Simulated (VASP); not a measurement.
AsP under changes of volume

One of the cells (19.952 Å³/atom); the others are scaled copies at fixed shape and fractional positions:

```xyz
2
Lattice="1.8548 1.0709 3.3483 -1.8548 1.0709 3.3483 0.0000 -2.1418 3.3483" Properties=species:S:1:pos:R:3 pbc="T T T"
As    0.0000    0.0000    7.7599
P     0.0000    0.0000    2.2850
```

The cell comes from a database or a generator and needn't be the stable form of this composition.

- Program: VASP 6.6.1
- Functional: PBE
- Potentials or basis: VASP PAW PBE potentials, release 64 (As, P)
- Cutoff: 520 eV
- k mesh: 9 × 9 × 9
- Occupations: fermi-dirac, width 0.05 eV
- Spin: no spin polarisation

| volume (Å³/atom) | energy over the lowest point (meV/atom) | pressure (GPa) | largest force (eV/Å) |
| --- | --- | --- | --- |
| 18.388 | ? | ? | ? |
| 18.779 | 5.48 | 3.2 | 0.248 |
| 19.170 | 0.00 | 1.4 | 0.113 |
| 19.952 | 1.18 | -1.7 | 0.129 |
| 20.344 | 7.05 | -3.1 | 0.238 |
| 20.735 | 16.02 | -4.3 | 0.339 |

Question: What does the run at 18.388 Å³/atom give?

Answer: Energy over the lowest point 15.65 meV/atom; pressure 5.2 GPa; largest force 0.395 eV/Å.

Worked out: A Birch-Murnaghan fit of order 3 (a polynomial in V^(-2/3)) to the other rows has its minimum at 19.49 Å³/atom with B0 = V·E''(V) = 78 GPa and B' = 4.1 at fixed shape and positions, which overstates the stiffness. It gives 15.57 meV/atom at 18.388 Å³/atom, against the run's 15.65, and -dE/dV = 5.2 GPa, against 5.2.

Energies are extrapolated to zero smearing.

Cost: 6 timed runs behind this (PBE equation of state; inputs of 2 atoms) needed 25 to 27 s of wall time each (median 25 s), on one MPI rank of Intel Xeon Platinum 8559C (Emerald Rapids). Launch command: `mpirun -np 1 vasp_std > vasp.out`. The hosts were shared, so the times are rough.
